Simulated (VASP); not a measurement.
Here is a VASP 6.6.1 calculation.

File INCAR:

```
SYSTEM = Li3Pr
PREC     = Accurate       ! precision mode
ENCUT    = 520            ! plane-wave cutoff, eV
EDIFF    = 1E-6           ! SCF threshold, eV
ISMEAR   = 0              ! smearing method
SIGMA    = 0.1            ! smearing width, eV
LREAL    = .FALSE.        ! projectors in reciprocal space
LASPH    = .TRUE.         ! aspherical terms in the spheres
NELM     = 120            ! most SCF steps
ALGO     = Normal         ! electronic algorithm
ISIF     = 2              ! what is computed and relaxed
LWAVE    = .FALSE.        ! write WAVECAR
LCHARG   = .FALSE.        ! write CHGCAR
ISPIN    = 2              ! spin polarisation
MAGMOM   = 2 0 0 0        ! initial moments
LORBIT   = 11             ! projections on sites
LMAXMIX  = 6              ! l up to which the mixer works
GGA      = PE             ! functional
NBANDS   = 23             ! bands
```

Contents of KPOINTS:

```
Automatic mesh
0
G
  6 6 6
  0 0 0
```

POSCAR

```
Li3Pr
1.0
    0.0000000000      3.6786180000      3.6786180000
    3.6786180000      0.0000000000      3.6786180000
    3.6786180000      3.6786180000      0.0000000000
Pr Li
1 3
Direct
    0.0000000000      0.0000000000      0.0000000000
    0.5000000000      0.5000000000      0.5000000000
    0.7500000000      0.7500000000      0.7500000000
    0.2500000000      0.2500000000      0.2500000000
```

Potentials or basis: VASP PAW PBE potentials, release 64 (Pr, Li_sv).

Launch:

```bash
$ cat potpaw_PBE.64/Pr/POTCAR potpaw_PBE.64/Li_sv/POTCAR > POTCAR
$ mpirun -np 1 vasp_std > vasp.out
```

Q: Predict the net moment.

A: 3.95 μB per cell.

Q: Predict the site moments.

A: Pr +2.48; Li +0.01, +0.03 μB.

Q: Estimate the band gap on the k mesh.

A: None (metal or under the smearing width).

Caveat: the magnetic or orbital state may not be the lowest; spin-orbit coupling is left out, which moves the levels of the heavy elements; without U or exact exchange the f levels are misplaced, which can close gaps and shift moments and volumes. The state reached can hang on the start; a lower one may exist.

The PBE single point behind this (4 atoms in its input) took 85 s of wall time on one MPI rank of Intel Xeon 6975P-C (Granite Rapids). The host was shared with other jobs, which can slow a run.
